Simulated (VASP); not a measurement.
# GdSe2 (P4/nmm) in VASP: single point with PBEsol+U

Aim: the single point of GdSe2 with PBEsol+U.

Program: VASP 6.6.1. These are calculated values, not measurements. Logs are shortened: lines on timing, memory, paths and dates and some standing lists are left out, and cuts for length are marked.

## 1. The cell of the first run

The structure is tetragonal, space group P4/nmm (No. 129). Conventional cell: a = 4.091 Å, b = 4.091 Å, c = 8.395 Å, α = 90.00°, β = 90.00°, γ = 90.00°. Within 3.9 Å of Gd (site symmetry 4mm) lie 9 Se at 3.00 to 3.08 Å. Within 3.8 Å of Se (site symmetry -4m2) lie 8 Se at 2.89 to 3.71 Å and 4 Gd at 3.08 Å. Se (site symmetry 4mm) has 5 Gd at 3.00 Å and 8 Se at 3.64 to 3.71 Å within 3.9 Å.

## 2. Single point, PBEsol+U, collinear spin, antiferromagnetic start

INCAR

```
SYSTEM = GdSe2
PREC     = Accurate       ! precision mode
ENCUT    = 520            ! plane-wave cutoff, eV
EDIFF    = 1E-7           ! SCF threshold, eV
ISMEAR   = -1             ! smearing method
SIGMA    = 0.05           ! smearing width, eV
LREAL    = .FALSE.        ! projectors in reciprocal space
LASPH    = .TRUE.         ! aspherical terms in the spheres
NELM     = 150            ! most SCF steps
ALGO     = Normal         ! electronic algorithm
ISIF     = 2              ! what is computed and relaxed
LWAVE    = .FALSE.        ! write WAVECAR
LCHARG   = .TRUE.         ! write CHGCAR
ISPIN    = 2              ! spin polarisation
MAGMOM   = 7 -7 7 -7 0 0 0 0 0 0 0 0 ! initial moments
LORBIT   = 11             ! projections on sites
LMAXMIX  = 6              ! l up to which the mixer works
LDAU     = .TRUE.         ! DFT+U
LDAUTYPE = 2            
LDAUL    = 3 -1           ! shell
LDAUU    = 6 0            ! U, eV
LDAUJ    = 0 0          
LDAUPRINT= 1            
GGA      = PS             ! functional
LVHAR    = .TRUE.       
NBANDS   = 76             ! bands
KPAR     = 4
```

KPOINTS

```
Automatic mesh
0
G
  8 8 2
  0 0 0
```

POSCAR

```
GdSe2
1.0
    4.0907218400      0.0000000000      0.0000000000
    0.0000000000      4.0907218400      0.0000000000
    0.0000000000      0.0000000000     16.7907497000
Gd Se
4 8
Direct
    0.0000000000      0.5000000000      0.3630269600
    0.0000000000      0.5000000000      0.8630269600
    0.5000000000      0.0000000000      0.1369730400
    0.5000000000      0.0000000000      0.6369730400
    0.0000000000      0.0000000000      0.0000000000
    0.0000000000      0.0000000000      0.5000000000
    0.5000000000      0.5000000000      0.0000000000
    0.5000000000      0.5000000000      0.5000000000
    0.0000000000      0.5000000000      0.1843145800
    0.0000000000      0.5000000000      0.6843145800
    0.5000000000      0.0000000000      0.3156854200
    0.5000000000      0.0000000000      0.8156854200
```

Potentials or basis: VASP PAW PBE potentials, release 64 (Gd, Se).

Started as:

```
cat potpaw_PBE.64/Gd/POTCAR potpaw_PBE.64/Se/POTCAR > POTCAR
mpirun -np 4 vasp_std > vasp.out
```

OUTCAR:

```text
SYSTEM = GdSe2
   PREC = Accurate
   ENCUT = 520
   EDIFF = 1E-7
   ISMEAR = -1
   LREAL = .FALSE.
   LASPH = .TRUE.
   NELM = 150
   ISIF = 2
   ISPIN = 2
   LORBIT = 11
   GGA = PS

 ion  position               nearest neighbor table
   1  0.000  0.500  0.363-  11 3.00  11 3.00  11 3.00  11 3.00   9 3.00   6 3.08   8 3.08   8 3.08
                             6 3.08
   2  0.000  0.500  0.863-  12 3.00  12 3.00  12 3.00  12 3.00  10 3.00   5 3.08   7 3.08   7 3.08
                             5 3.08
   3  0.500  0.000  0.137-   9 3.00   9 3.00   9 3.00   9 3.00  11 3.00   5 3.08   5 3.08   7 3.08
                             7 3.08
   4  0.500  0.000  0.637-  10 3.00  10 3.00  10 3.00  10 3.00  12 3.00   6 3.08   6 3.08   8 3.08
                             8 3.08
   5  0.000  0.000  0.000-   2 3.08   3 3.08   2 3.08   3 3.08
   6  0.000  0.000  0.500-   1 3.08   4 3.08   1 3.08   4 3.08
   7  0.500  0.500  0.000-   2 3.08   3 3.08   3 3.08   2 3.08
   8  0.500  0.500  0.500-   1 3.08   4 3.08   4 3.08   1 3.08
   9  0.000  0.500  0.184-   3 3.00   3 3.00   3 3.00   3 3.00   1 3.00
  10  0.000  0.500  0.684-   4 3.00   4 3.00   4 3.00   4 3.00   2 3.00
  11  0.500  0.000  0.316-   1 3.00   1 3.00   1 3.00   1 3.00   3 3.00
  12  0.500  0.000  0.816-   2 3.00   2 3.00   2 3.00   2 3.00   4 3.00
[... 7 lines left out ...]
 A1 = (   4.0907218400,   0.0000000000,   0.0000000000)
 A2 = (   0.0000000000,   4.0907218400,   0.0000000000)
 A3 = (   0.0000000000,   0.0000000000,  16.7907497000)

Analysis of symmetry for initial positions (statically):
=====================================================================
 Subroutine PRICEL returns following result:

  LATTYP: Found a simple tetragonal cell.
 ALAT       =     4.0907218400
 C/A-ratio  =     2.0522966797
[... 12 lines left out ...]
 Subroutine GETGRP returns: Found 16 space group operations
 (whereof  8 operations were pure point group operations)
 out of a pool of 16 trial point group operations.

The static configuration has the point symmetry D_2d.
 The point group associated with its full space group is D_4h.

Analysis of symmetry for dynamics (positions and initial velocities):
=====================================================================
 Subroutine PRICEL returns following result:

  LATTYP: Found a simple tetragonal cell.
 ALAT       =     4.0907218400
 C/A-ratio  =     2.0522966797
[... 12 lines left out ...]
 Subroutine GETGRP returns: Found 16 space group operations
 (whereof  8 operations were pure point group operations)
 out of a pool of 16 trial point group operations.

The dynamic configuration has the point symmetry D_2d.
 The point group associated with its full space group is D_4h.

Analysis of structural, dynamic, and magnetic symmetry:
=====================================================================
 Subroutine PRICEL returns following result:
[... 322 lines left out ...]
  o =  0.0025  v =  0.7688 -0.0000  0.6395 -0.0000 -0.0000  0.0000  0.0000  0.0000  0.0000  0.0000  0.0000  0.0000  0.0000  0.0000      0.0000  0.0000  0.0000  0.0000  0.0000  0.0000  0.0000  0.0000  0.0000  0.0000  0.0000  0.0000  0.0000  0.0000
  o =  0.0038  v =  0.0000  1.0000  0.0000 -0.0000  0.0000  0.0000 -0.0000  0.0000  0.0000  0.0000  0.0000  0.0000  0.0000  0.0000      0.0000  0.0000  0.0000  0.0000  0.0000  0.0000  0.0000  0.0000  0.0000  0.0000  0.0000  0.0000  0.0000  0.0000
  o =  0.0046  v = -0.0000 -0.0000 -0.0000  0.0000  0.0000  1.0000  0.0000  0.0000  0.0000  0.0000  0.0000  0.0000  0.0000  0.0000      0.0000  0.0000  0.0000  0.0000  0.0000  0.0000  0.0000  0.0000  0.0000  0.0000  0.0000  0.0000  0.0000  0.0000
  o =  0.0063  v =  0.0000  0.0000 -0.0000  1.0000 -0.0000 -0.0000 -0.0000  0.0000  0.0000  0.0000  0.0000  0.0000  0.0000  0.0000      0.0000  0.0000  0.0000  0.0000  0.0000  0.0000  0.0000  0.0000  0.0000  0.0000  0.0000  0.0000  0.0000  0.0000
  o =  0.0071  v =  0.6395 -0.0000 -0.7688 -0.0000 -0.0001  0.0000 -0.0001  0.0000  0.0000  0.0000  0.0000  0.0000  0.0000  0.0000      0.0000  0.0000  0.0000  0.0000  0.0000  0.0000  0.0000  0.0000  0.0000  0.0000  0.0000  0.0000  0.0000  0.0000
  o =  0.0071  v =  0.0001  0.0000 -0.0001  0.0000  0.7688  0.0000  0.6395  0.0000  0.0000  0.0000  0.0000  0.0000  0.0000  0.0000      0.0000  0.0000  0.0000  0.0000  0.0000  0.0000  0.0000  0.0000  0.0000  0.0000  0.0000  0.0000  0.0000  0.0000
  o =  0.9908  v =  0.0000  0.0000  0.0000  0.0000  0.0000  0.0000  0.0000 -0.7929  0.0000 -0.6093  0.0000 -0.0000 -0.0000 -0.0000      0.0000  0.0000  0.0000  0.0000  0.0000  0.0000  0.0000  0.0000  0.0000  0.0000  0.0000  0.0000  0.0000  0.0000
  o =  0.9908  v =  0.0000  0.0000  0.0000  0.0000  0.0000  0.0000  0.0000  0.0000 -0.0000  0.0000 -0.0000 -0.6093 -0.0000  0.7929      0.0000  0.0000  0.0000  0.0000  0.0000  0.0000  0.0000  0.0000  0.0000  0.0000  0.0000  0.0000  0.0000  0.0000
  o =  0.9912  v =  0.0000  0.0000  0.0000  0.0000  0.0000  0.0000  0.0000  0.0000 -1.0000  0.0000 -0.0000 -0.0000  0.0000 -0.0000      0.0000  0.0000  0.0000  0.0000  0.0000  0.0000  0.0000  0.0000  0.0000  0.0000  0.0000  0.0000  0.0000  0.0000
  o =  0.9915  v =  0.0000  0.0000  0.0000  0.0000  0.0000  0.0000  0.0000  0.0000 -0.0000  0.0000  0.0000 -0.0000 -1.0000 -0.0000      0.0000  0.0000  0.0000  0.0000  0.0000  0.0000  0.0000  0.0000  0.0000  0.0000  0.0000  0.0000  0.0000  0.0000
  o =  0.9916  v =  0.0000  0.0000  0.0000  0.0000  0.0000  0.0000  0.0000  0.0000  0.0000 -0.0000 -1.0000  0.0000 -0.0000 -0.0000      0.0000  0.0000  0.0000  0.0000  0.0000  0.0000  0.0000  0.0000  0.0000  0.0000  0.0000  0.0000  0.0000  0.0000
  o =  0.9921  v =  0.0000  0.0000  0.0000  0.0000  0.0000  0.0000  0.0000 -0.6093  0.0000  0.7929 -0.0000  0.0000  0.0000  0.0000      0.0000  0.0000  0.0000  0.0000  0.0000  0.0000  0.0000  0.0000  0.0000  0.0000  0.0000  0.0000  0.0000  0.0000
  o =  0.9921  v =  0.0000  0.0000  0.0000  0.0000  0.0000  0.0000  0.0000  0.0000 -0.0000 -0.0000  0.0000  0.7929 -0.0000  0.6093      0.0000  0.0000  0.0000  0.0000  0.0000  0.0000  0.0000  0.0000  0.0000  0.0000  0.0000  0.0000  0.0000  0.0000

 number of electron     120.0000044 magnetization      -0.0000000

 Free energy of the ion-electron system (eV)
  ---------------------------------------------------
  ext. energy  EPLUGINS =         0.00000000
  ---------------------------------------------------
  free energy    TOTEN  =       -97.21557145 eV

  energy without entropy =      -97.19888852  energy(sigma->0) =      -97.20722999

 E-fermi :   4.6797     XC(G=0): -10.5383

 val. band max:        4.6177468155   @ k =   0.3750   0.1250   0.0000
 cond. band min:       4.6898028713   @ k =   0.0000   0.0000   0.5000
 fundamental gap:      0.0720560558
 Fermi energy:         4.6797288817

 spin component 1

 k-point     1 :       0.0000    0.0000    0.0000
  band No.  band energies     occupation
      1     -41.1116      1.00000
      2     -41.1107      1.00000
      3     -37.9598      1.00000
      4     -37.9584      1.00000
      5     -18.4948      1.00000
      6     -18.4513      1.00000
[... 3593 lines left out ...]
     71       7.5113      0.00000
     72       7.5157      0.00000

 [... further k-points ...]

 [bands above 72 left out]

------------------------ aborting loop because EDIFF is reached ----------------------------------------

  FORCE on cell =-STRESS in cart. coord.  units (eV):
  Direction    XX          YY          ZZ          XY          YZ          ZX
  --------------------------------------------------------------------------------------
  -------------------------------------------------------------------------------------
  Total       -4.6459429     -4.6459429     -4.3549530      0.0000000     -0.0000000      0.0000000
  in kB      -26.4919830    -26.4919830    -24.8327073      0.0000000     -0.0000000      0.0000000
  external PRESSURE =     -25.9388911 kB  Pullay stress =       0.0000000 kB

 VOLUME and BASIS-vectors are now :
 -----------------------------------------------------------------------------
  energy-cutoff  :      520.00
  volume of cell :      280.98
      direct lattice vectors                 reciprocal lattice vectors
     4.090721840  0.000000000  0.000000000     0.244455634  0.000000000  0.000000000
     0.000000000  4.090721840  0.000000000     0.000000000  0.244455634  0.000000000
     0.000000000  0.000000000 16.790749700     0.000000000  0.000000000  0.059556602

 POSITION                                       TOTAL-FORCE (eV/Angst)
 -----------------------------------------------------------------------------------
      0.00000      2.04536      6.09549        -0.000000      0.000000      0.044466
      0.00000      2.04536     14.49087        -0.000000      0.000000      0.044466
      2.04536      0.00000      2.29988         0.000000     -0.000000     -0.044466
      2.04536      0.00000     10.69525         0.000000     -0.000000     -0.044466
      0.00000      0.00000      0.00000        -0.000000     -0.000000      0.000000
      0.00000      0.00000      8.39537        -0.000000     -0.000000      0.000000
      2.04536      2.04536      0.00000        -0.000000     -0.000000      0.000000
      2.04536      2.04536      8.39537         0.000000      0.000000      0.000000
      0.00000      2.04536      3.09478        -0.000000      0.000000      0.005748
      0.00000      2.04536     11.49015        -0.000000      0.000000      0.005748
      2.04536      0.00000      5.30059         0.000000     -0.000000     -0.005748
      2.04536      0.00000     13.69597         0.000000     -0.000000     -0.005748
 -----------------------------------------------------------------------------------
    total drift:                                0.000000      0.000000      0.000000

  FREE ENERGIE OF THE ION-ELECTRON SYSTEM (eV)
  ---------------------------------------------------
  free  energy   TOTEN  =       -97.2155714524 eV

  energy  without entropy=      -97.1988885179  energy(sigma->0) =      -97.20722999

 total charge

# of ion       s       p       d       f       tot
--------------------------------------------------
    1        2.020   5.600   0.492   6.968  15.080
    2        2.020   5.600   0.492   6.968  15.080
    3        2.020   5.600   0.492   6.968  15.080
    4        2.020   5.600   0.492   6.968  15.080
    5        1.501   2.235   0.042   0.000   3.777
    6        1.501   2.235   0.042   0.000   3.777
    7        1.501   2.235   0.042   0.000   3.777
    8        1.501   2.235   0.042   0.000   3.777
    9        1.440   2.433   0.015   0.000   3.888
   10        1.440   2.433   0.015   0.000   3.888
   11        1.440   2.433   0.015   0.000   3.888
   12        1.440   2.433   0.015   0.000   3.888
--------------------------------------------------
tot         19.844  41.069   2.198  27.871  90.983

 magnetization (x)

# of ion       s       p       d       f       tot
--------------------------------------------------
    1       -0.005  -0.078   0.063   6.901   6.882
    2        0.005   0.078  -0.063  -6.901  -6.882
    3       -0.005  -0.078   0.063   6.901   6.882
    4        0.005   0.078  -0.063  -6.901  -6.882
    5        0.000   0.000   0.000   0.000   0.000
    6        0.000   0.000   0.000   0.000   0.000
    7        0.000   0.000   0.000   0.000   0.000
    8        0.000   0.000   0.000   0.000   0.000
    9       -0.003  -0.042   0.001   0.000  -0.044
   10        0.003   0.042  -0.001   0.000   0.044
   11       -0.003  -0.042   0.001   0.000  -0.044
   12        0.003   0.042  -0.001   0.000   0.044
--------------------------------------------------
tot          0.000   0.000   0.000   0.000   0.000
```

Wall time 25 min (4 MPI ranks of Intel Xeon Platinum 8488C (Sapphire Rapids), shared host); peak memory 1 GiB.

Results:

```
Free energy                                           : -97.2156 eV
Pressure                                              : -2.6 GPa
Largest force                                         : 0.044 eV/Å
Band gap on the k mesh                                : zero (filled and empty bands overlap)
Net moment                                            : 0.00 μB per cell
Site moments                                          : Gd +6.88, -6.88 (each value once); Se +0.00, -0.04, +0.04 (each value once) μB
Valence electrons inside the program's atomic spheres : Gd 15.08; Se 3.78, 3.89 (each value once)
```

Forces in eV/Å, atoms in the order of the input:
```
Gd   0.000  0.000  0.044
Gd   0.000  0.000  0.044
Gd   0.000  0.000 -0.044
Gd   0.000  0.000 -0.044
Se   0.000  0.000  0.000
Se   0.000  0.000  0.000
Se   0.000  0.000  0.000
Se   0.000  0.000  0.000
Se   0.000  0.000  0.006
Se   0.000  0.000  0.006
Se   0.000  0.000 -0.006
Se   0.000  0.000 -0.006
```

Stress tensor (GPa, compression positive):
```
-2.65  0.00  0.00
 0.00 -2.65  0.00
 0.00  0.00 -2.48
```

Eigenvalues of the final occupation matrices:
| site | spin | trace | eigenvalues |
| --- | --- | --- | --- |
| site 1 f | 1 | 6.94 | 0.99 0.99 0.99 0.99 0.99 0.99 0.99 |
| site 1 f | 2 | 0.03 | 0.00 0.00 0.00 0.00 0.01 0.01 0.01 |
| site 2 f | 1 | 0.03 | 0.00 0.00 0.00 0.00 0.01 0.01 0.01 |
| site 2 f | 2 | 6.94 | 0.99 0.99 0.99 0.99 0.99 0.99 0.99 |
| site 3 f | 1 | 6.94 | 0.99 0.99 0.99 0.99 0.99 0.99 0.99 |
| site 3 f | 2 | 0.03 | 0.00 0.00 0.00 0.00 0.01 0.01 0.01 |
| site 4 f | 1 | 0.03 | 0.00 0.00 0.00 0.00 0.01 0.01 0.01 |
| site 4 f | 2 | 6.94 | 0.99 0.99 0.99 0.99 0.99 0.99 0.99 |

Caveat: the PAW data sets were made with another functional, which shifts forces and pressure a little; spin-orbit coupling is left out, which moves the levels of the heavy elements. The state reached can hang on the start; a lower one may exist.
